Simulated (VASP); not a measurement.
Write the native input for VASP 6.6.1 that does the following.

```yaml
Task: relaxation of the atoms
Functional: RPBE
Potentials_or_basis: VASP PAW PBE potentials, release 64 (Pt, Au)
Cutoff: 520 eV
k_mesh: 8 × 8 × 1
Occupations: fermi-dirac, width 0.05 eV
Spin: no spin polarisation
Dipole_correction: yes
Atoms_held_fixed_from_0: "[0, 3, 1]"
Further_INCAR_settings: ALGO = Normal; EDIFF = 1e-06; IBRION = 2; EDIFFG = -0.02; NSW = 40
```

The structure of PtAu lies in POSCAR:

```
PtAu
1.0
    2.8192956260      0.0000000000      0.0000000000
   -1.4096478130      2.4415816329      0.0000000000
    0.0000000000      0.0000000000     26.8835143118
Pt Au
3 3
Selective dynamics
Direct
    0.3333333333      0.6666666667      0.2789813829  F F F
    0.0000000000      0.0000000000      0.4557962766  F F F
    0.6666666667      0.3333333333      0.6326111703  T T T
    0.6666666667      0.3333333333      0.3673888297  F F F
    0.3333333333      0.6666666667      0.5442037234  T T T
    0.0000000000      0.0000000000      0.7210186171  T T T
```

The input as run:

INCAR

```
SYSTEM = PtAu
  PREC = Accurate
  ENCUT = 520
  EDIFF = 1E-6
  ISMEAR = -1
  SIGMA = 0.05
  LREAL = .False.
  LASPH = .True.
  NELM = 60
  ALGO = Normal
  ISIF = 2
  LWAVE = .False.
  LCHARG = .False.
  LDIPOL = .True.
  IDIPOL = 3
  DIPOL = 0.5 0.5 0.500
  GGA = RP
  IBRION = 2
  NSW = 40
  EDIFFG = -0.02
```

KPOINTS

```
regular mesh
0
Gamma
  8 8 1
  0 0 0
```

Potentials or basis: VASP PAW PBE potentials, release 64 (Pt, Au).

The run is started by

```console
$ cat potpaw_PBE.64/Pt/POTCAR potpaw_PBE.64/Au/POTCAR > POTCAR
$ mpirun -np 1 vasp_std > vasp.out
```

Results of the run:

```
Energy gained by relaxing : 7.0 meV/atom
Ionic steps               : 11
Band gap on the k mesh    : none (metal or under the smearing width)
```

It took 16 min on 1 thread of Intel(R) Xeon(R) Platinum 8488C (Sapphire Rapids), with other jobs on the host, peak memory 0.37 GiB.
